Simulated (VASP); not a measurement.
# B2Ru (mix) (Pmmn) in VASP: single point with PBEsol

Aim: the single point of B2Ru (mix) with PBEsol.

Program: VASP 6.6.1. These are calculated values, not measurements. Logs are shortened: lines on timing, memory, paths and dates and some standing lists are left out, and cuts for length are marked.

## 1. The cell of the first run

It takes space group Pmmn (No. 59, orthorhombic). Conventional cell: a = 2.852 Å, b = 4.623 Å, c = 4.023 Å, α = 90.00°, β = 90.00°, γ = 90.00°. B (site symmetry m) has 3 B at 1.82 to 1.87 Å and 4 Ru at 2.16 to 2.26 Å within 2.4 Å. Within 2.9 Å of Ru (site symmetry mm2) lie 8 B at 2.16 to 2.26 Å and 2 Ru at 2.85 Å.

## 2. Single point, PBEsol

INCAR

```
SYSTEM = B2Ru
PREC     = Accurate       ! precision mode
ENCUT    = 500            ! plane-wave cutoff, eV
EDIFF    = 1E-6           ! SCF threshold, eV
ISMEAR   = 0              ! smearing method
SIGMA    = 0.1            ! smearing width, eV
LREAL    = .False.        ! projectors in reciprocal space
LASPH    = .True.         ! aspherical terms in the spheres
NELM     = 120            ! most SCF steps
ALGO     = Normal         ! electronic algorithm
ISIF     = 2              ! what is computed and relaxed
LWAVE    = .False.        ! write WAVECAR
LCHARG   = .False.        ! write CHGCAR
GGA      = PS             ! functional
NBANDS   = 29             ! bands
GGA_COMPAT= .False.
```

KPOINTS

```
regular mesh
0
Gamma
  12 8 10
  0 0 0
```

POSCAR

```
B2Ru
1.0
    2.8522691287      0.0000000000      0.0000000000
    0.0000000000      4.6230319820      0.0000000000
    0.0000000000      0.0000000000      4.0230393253
B Ru
4 2
Direct
    0.0000000000      0.8036908477      0.3626015372
    0.0000000000      0.1963091523      0.3626015372
    0.5000000000      0.3036908477      0.6373984628
    0.5000000000      0.6963091523      0.6373984628
    0.0000000000      0.0000000000      0.8487532812
    0.5000000000      0.5000000000      0.1512467188
```

Potentials or basis: VASP PAW PBE potentials, release 64 (B, Ru_pv).

Launch:

```
cat potpaw_PBE.64/B/POTCAR potpaw_PBE.64/Ru_pv/POTCAR > POTCAR
mpirun -np 1 vasp_std > vasp.out
```

OUTCAR:

```text
SYSTEM = B2Ru
   PREC = Accurate
   ENCUT = 500
   EDIFF = 1E-6
   ISMEAR = 0
   LREAL = .False.
   LASPH = .True.
   NELM = 120
   ISIF = 2
   GGA = PS

 ion  position               nearest neighbor table
   1  0.000  0.804  0.363-   2 1.82   4 1.87   4 1.87   5 2.16   6 2.17   6 2.17   5 2.26
   2  0.000  0.196  0.363-   1 1.82   3 1.87   3 1.87   5 2.16   6 2.17   6 2.17   5 2.26
   3  0.500  0.304  0.637-   4 1.82   2 1.87   2 1.87   6 2.16   5 2.17   5 2.17   6 2.26
   4  0.500  0.696  0.637-   3 1.82   1 1.87   1 1.87   6 2.16   5 2.17   5 2.17   6 2.26
   5  0.000  0.000  0.849-   1 2.16   2 2.16   3 2.17   4 2.17   3 2.17   4 2.17   1 2.26   2 2.26
                             6 2.98   6 2.98   6 2.98   6 2.98
   6  0.500  0.500  0.151-   3 2.16   4 2.16   1 2.17   2 2.17   1 2.17   2 2.17   3 2.26   4 2.26
                             5 2.98   5 2.98   5 2.98   5 2.98

  LATTYP: Found a simple orthorhombic cell.
 ALAT       =     2.8522691287
 B/A-ratio  =     1.4104697501
 C/A-ratio  =     1.6208260067

  Lattice vectors:

 A1 = (  -2.8522691287,   0.0000000000,   0.0000000000)
 A2 = (   0.0000000000,   0.0000000000,   4.0230393253)
 A3 = (   0.0000000000,   4.6230319820,   0.0000000000)

Analysis of symmetry for initial positions (statically):
=====================================================================
 Subroutine PRICEL returns:
 Original cell was already a primitive cell.

 Routine SETGRP: Setting up the symmetry group for a
 simple orthorhombic supercell.

 Subroutine GETGRP returns: Found  8 space group operations
 (whereof  4 operations were pure point group operations)
 out of a pool of  8 trial point group operations.

The static configuration has the point symmetry C_2v.
 The point group associated with its full space group is D_2h.

Analysis of symmetry for dynamics (positions and initial velocities):
=====================================================================
 Subroutine PRICEL returns:
 Original cell was already a primitive cell.

 Routine SETGRP: Setting up the symmetry group for a
 simple orthorhombic supercell.

 Subroutine GETGRP returns: Found  8 space group operations
 (whereof  4 operations were pure point group operations)
 out of a pool of  8 trial point group operations.

The dynamic configuration has the point symmetry C_2v.
 The point group associated with its full space group is D_2h.

 Subroutine INISYM returns: Found  8 space group operations
 (whereof  4 operations are pure point group operations),
 and found     1 'primitive' translations

----------------------------------------------------------------------------------------

                                     Primitive cell

  volume of cell :      53.0483

  direct lattice vectors                    reciprocal lattice vectors
     2.852269129  0.000000000  0.000000000     0.350598052  0.000000000  0.000000000
     0.000000000  4.623031982  0.000000000     0.000000000  0.216308259  0.000000000
     0.000000000  0.000000000  4.023039325     0.000000000  0.000000000  0.248568289

  length of vectors
     2.852269129  4.623031982  4.023039325     0.350598052  0.216308259  0.248568289

  position of ions in fractional coordinates (direct lattice)
     0.000000000  0.803690848  0.362601537
     0.000000000  0.196309152  0.362601537
     0.500000000  0.303690848  0.637398463
     0.500000000  0.696309152  0.637398463
     0.000000000  0.000000000  0.848753281
     0.500000000  0.500000000  0.151246719

  ion indices of the primitive-cell ions
   primitive index   ion index
                 1           1
                 2           2
                 3           3
                 4           4
                 5           5
                 6           6

----------------------------------------------------------------------------------------

 KPOINTS: regular mesh

Automatic generation of k-mesh.
 Grid dimensions read from file:
 generate k-points for:   12    8   10

 Generating k-lattice:

  Cartesian coordinates                     Fractional coordinates (reciprocal lattice)
     0.029216504  0.000000000  0.000000000     0.083333333  0.000000000  0.000000000
     0.000000000  0.027038532  0.000000000     0.000000000  0.125000000  0.000000000
     0.000000000  0.000000000  0.024856829     0.000000000  0.000000000  0.100000000

  Length of vectors
     0.029216504  0.027038532  0.024856829

  Shift w.r.t. Gamma in fractional coordinates (k-lattice)
     0.000000000  0.000000000  0.000000000

 Subroutine IBZKPT returns following result:
 ===========================================

 Found    210 irreducible k-points:

 Following reciprocal coordinates:
            Coordinates               Weight
  0.000000  0.000000  0.000000      1.000000
  0.083333  0.000000  0.000000      2.000000
  0.166667  0.000000  0.000000      2.000000
  0.250000  0.000000  0.000000      2.000000
  0.333333  0.000000  0.000000      2.000000
  0.416667  0.000000  0.000000      2.000000
[... 16 lines left out ...]
  0.083333  0.375000  0.000000      4.000000
  0.166667  0.375000  0.000000      4.000000
 [... further k-points ...]
   k-points           NKPTS =    210   k-points in BZ     NKDIM =    210   number of bands    NBANDS=     29
   number of dos      NEDOS =    301   number of ions     NIONS =      6
   total plane-waves  NPLWV =  25920
   dimension x,y,z NGX =    24 NGY =   36 NGZ =   30
   dimension x,y,z NGXF=    48 NGYF=   72 NGZF=   60
   ions per type =               4   2
   NGX,Y,Z   is equivalent  to a cutoff of  13.99, 12.95, 12.40 a.u.
   NGXF,Y,Z  is equivalent  to a cutoff of  27.98, 25.89, 24.79 a.u.
 SYSTEM =  B2Ru
   PREC   = accura    normal or accurate (medium, high low for compatibility)
   ISTART =      0    job   : 0-new  1-cont  2-samecut
   ICHARG =      2    charge: 1-file 2-atom 10-const
   ISPIN  =      1    spin polarized calculation?
   LNONCOLLINEAR =      F non collinear calculations
   LSORBIT =      F    spin-orbit coupling
   LASPH  =      T    aspherical Exc in radial PAW
   ENCUT  =  500.0 eV  36.75 Ry    6.06 a.u.   5.20  8.43  7.33*2*pi/ulx,y,z
   NELM   =    120;   NELMIN=  2; NELMDL= -5     # of ELM steps
   EDIFF  = 0.1E-05   stopping-criterion for ELM
   LREAL  =      F    real-space projection
   EDIFFG = 0.1E-04   stopping-criterion for IOM
   NSW    =      0    number of steps for IOM
   IBRION =     -1    ionic relax: 0-MD 1-quasi-New 2-CG
   NFREE  =      0    steps in history (QN), initial steepest desc. (CG)
   ISIF   =      2    stress and relaxation
   ISYM   =      2    0-nonsym 1-usesym 2-fastsym
   POTIM  = 0.5000    time-step for ionic-motion
   TEBEG  =    0.0;   TEEND  =   0.0 temperature during run
   PSTRESS=    0.0 pullay stress
   NELECT =      40.0000    total number of electrons
   NUPDOWN=      -1.0000    fix difference up-down
   EMIN   =  10.00;   EMAX   =-10.00  energy-range for DOS
   EFERMI =   0.00;   METHOD = LEGACY
   ISMEAR =     0;   SIGMA  =   0.10  broadening in eV -4-tet -1-fermi 0-gaus
   EFERMI_NEDOS =   21; number of points for ismear=-14 and -15
   IALGO  =     38    algorithm
   IMIX   =      4    mixing-type and parameters
     AMIX     =   0.40;   BMIX     =  1.00
     AMIX_MAG =   1.60;   BMIX_MAG =  1.00
  volume/ion in A,a.u.               =       8.84        59.66
  Fermi-wavevector in a.u.,A,eV,Ry     =   1.490062  2.815808 30.208798  2.220284
  Thomas-Fermi vector in A             =   2.602891
   LORBIT       =      0    0 simple, 1 ext, 2 COOP (PROOUT), +10 PAW based schemes
   GGA     = PS    functional components
   LHFCALC =     F    Hartree Fock is set to
   AEXX    =    0.0000 exact exchange contribution
   IVDW    =     0    specifies the selected vdW correction
   LEPSILON=     F    determine dielectric tensor
   LRPA    =     F    only Hartree local field effects (RPA)
 non-spin polarized calculation
 Gauss-broadening in eV      SIGMA  =   0.10
  energy-cutoff  :      500.00
  volume of cell :       53.05
 maximum number of plane-waves:      1376
 NGX is ok and might be reduce to    24
   NGX = 11   NGY = 17   NGZ = 15

 number of electron      40.0000007 magnetization

 Free energy of the ion-electron system (eV)
  ---------------------------------------------------
  ext. energy  EPLUGINS =         0.00000000
  ---------------------------------------------------
  free energy    TOTEN  =       -50.41808641 eV

  energy without entropy =      -50.41084782  energy(sigma->0) =      -50.41446711

 E-fermi :  10.7019     XC(G=0): -13.3242

 val. band max:       10.6996989678   @ k =   0.3333   0.1250   0.3000
 cond. band min:      10.7023053108   @ k =   0.1667   0.1250   0.5000
 fundamental gap:      0.0026063430
 Fermi energy:        10.7018802471

 k-point     1 :       0.0000    0.0000    0.0000
  band No.  band energies     occupation
      1     -33.1422      2.00000
      2     -33.1009      2.00000
      3     -32.9221      2.00000
      4     -32.6749      2.00000
      5     -32.6158      2.00000
      6     -32.5471      2.00000
[... 21 lines left out ...]
     28      17.8342      0.00000
     29      18.3627      0.00000

 k-point     2 :       0.0833    0.0000    0.0000
  band No.  band energies     occupation
      1     -33.1394      2.00000
      2     -33.0997      2.00000
      3     -32.9154      2.00000
      4     -32.6765      2.00000
      5     -32.6366      2.00000
      6     -32.5707      2.00000
[... 21 lines left out ...]
     28      18.1254      0.00000
     29      18.6584      0.00000

 k-point     3 :       0.1667    0.0000    0.0000
  band No.  band energies     occupation
      1     -33.1317      2.00000
      2     -33.0969      2.00000
      3     -32.8963      2.00000
      4     -32.6926      2.00000
      5     -32.6819      2.00000
      6     -32.6348      2.00000
[... 21 lines left out ...]
     28      18.6395      0.00000
     29      18.7534      0.00000

 k-point     4 :       0.2500    0.0000    0.0000
  band No.  band energies     occupation
      1     -33.1211      2.00000
      2     -33.0940      2.00000
      3     -32.8674      2.00000
      4     -32.7672      2.00000
      5     -32.7218      2.00000
      6     -32.6921      2.00000
[... 597 lines left out ...]
     28      18.5824      0.00000
     29      18.7589      0.00000

 k-point    23 :       0.0833    0.3750    0.0000
  band No.  band energies     occupation
      1     -33.1364      2.00000
      2     -33.1245      2.00000
      3     -32.8321      2.00000
      4     -32.7447      2.00000
      5     -32.6142      2.00000
      6     -32.5883      2.00000
[... 21 lines left out ...]
     28      18.7964      0.00000
     29      18.9531      0.00000

 k-point    24 :       0.1667    0.3750    0.0000
  band No.  band energies     occupation
      1     -33.1279      2.00000
      2     -33.1165      2.00000
      3     -32.8326      2.00000
      4     -32.7572      2.00000
      5     -32.6641      2.00000
      6     -32.6374      2.00000
[... 21 lines left out ...]
     28      18.9792      0.00000
     29      19.2009      0.00000

 [... further k-points ...]
[... 5 lines left out ...]
  --------------------------------------------------------------------------------------
  -------------------------------------------------------------------------------------
  Total        0.0707066      0.0874142      0.0657923      0.0000000      0.0000000      0.0000000
  in kB        2.1354979      2.6401018      1.9870723      0.0000000      0.0000000      0.0000000
  external PRESSURE =       2.2542240 kB  Pullay stress =       0.0000000 kB

 VOLUME and BASIS-vectors are now :
 -----------------------------------------------------------------------------
  energy-cutoff  :      500.00
  volume of cell :       53.05
      direct lattice vectors                 reciprocal lattice vectors
     2.852269129  0.000000000  0.000000000     0.350598052  0.000000000  0.000000000
     0.000000000  4.623031982  0.000000000     0.000000000  0.216308259  0.000000000
     0.000000000  0.000000000  4.023039325     0.000000000  0.000000000  0.248568289

 POSITION                                       TOTAL-FORCE (eV/Angst)
 -----------------------------------------------------------------------------------
      0.00000      3.71549      1.45876        -0.000000      0.000907     -0.010425
      0.00000      0.90754      1.45876        -0.000000     -0.000907     -0.010425
      1.42613      1.40397      2.56428         0.000000      0.000907      0.010425
      1.42613      3.21906      2.56428         0.000000     -0.000907      0.010425
      0.00000      0.00000      3.41457         0.000000     -0.000000      0.024778
      1.42613      2.31152      0.60847         0.000000     -0.000000     -0.024778
 -----------------------------------------------------------------------------------
    total drift:                                0.000000     -0.000000      0.000000

  FREE ENERGIE OF THE ION-ELECTRON SYSTEM (eV)
  ---------------------------------------------------
  free  energy   TOTEN  =       -50.4180864071 eV

  energy  without entropy=      -50.4108478215  energy(sigma->0) =      -50.41446711
```

Run time: 5.4 min. Hardware: 1 thread of Intel Xeon 8259CL, shared host; peak memory 0.35 GiB.

Results:

| Property | Result |
| --- | --- |
| Free energy | -50.4181 eV |
| Pressure | 0.2 GPa |
| Largest force | 0.025 eV/Å |
| Band gap on the k mesh | zero (band 20 reaches 11.59 eV, above the bottom of band 21 at 10.18 eV) |

Forces in eV/Å, atoms in the order of the input:
```
B    0.000  0.001 -0.010
B    0.000 -0.001 -0.010
B    0.000  0.001  0.010
B    0.000 -0.001  0.010
Ru   0.000  0.000  0.025
Ru   0.000  0.000 -0.025
```

Levels at points of the mesh, in eV from the Fermi level:
```tsv
k point	band 17	band 18	band 19	band 20	band 21	band 22	band 23	band 24
(0.00, 0.00, 0.00)	-3.06	-2.17	-1.81	-1.18	0.03	1.86	4.10	4.23
(0.50, 0.00, 0.00)	-2.28	-2.28	0.60	0.60	1.74	1.74	1.77	1.77
(0.00, 0.50, 0.00)	-2.95	-2.95	-2.27	-2.27	2.33	2.33	2.60	2.60
(0.50, 0.50, 0.00)	-3.82	-3.82	-0.29	-0.29	1.51	1.51	3.48	3.48
(0.00, 0.00, 0.50)	-2.63	-2.51	-1.90	-1.86	-0.52	0.81	2.91	4.12
(0.50, 0.00, 0.50)	-3.04	-3.04	-0.20	-0.20	-0.19	-0.19	1.13	1.13
(0.00, 0.50, 0.50)	-2.71	-2.71	-1.40	-1.40	0.39	0.39	2.74	2.74
(0.50, 0.50, 0.50)	-3.18	-3.18	-2.54	-2.54	0.95	0.95	1.09	1.09
```

Caveat: the PAW data sets were made with another functional, which shifts forces and pressure a little.
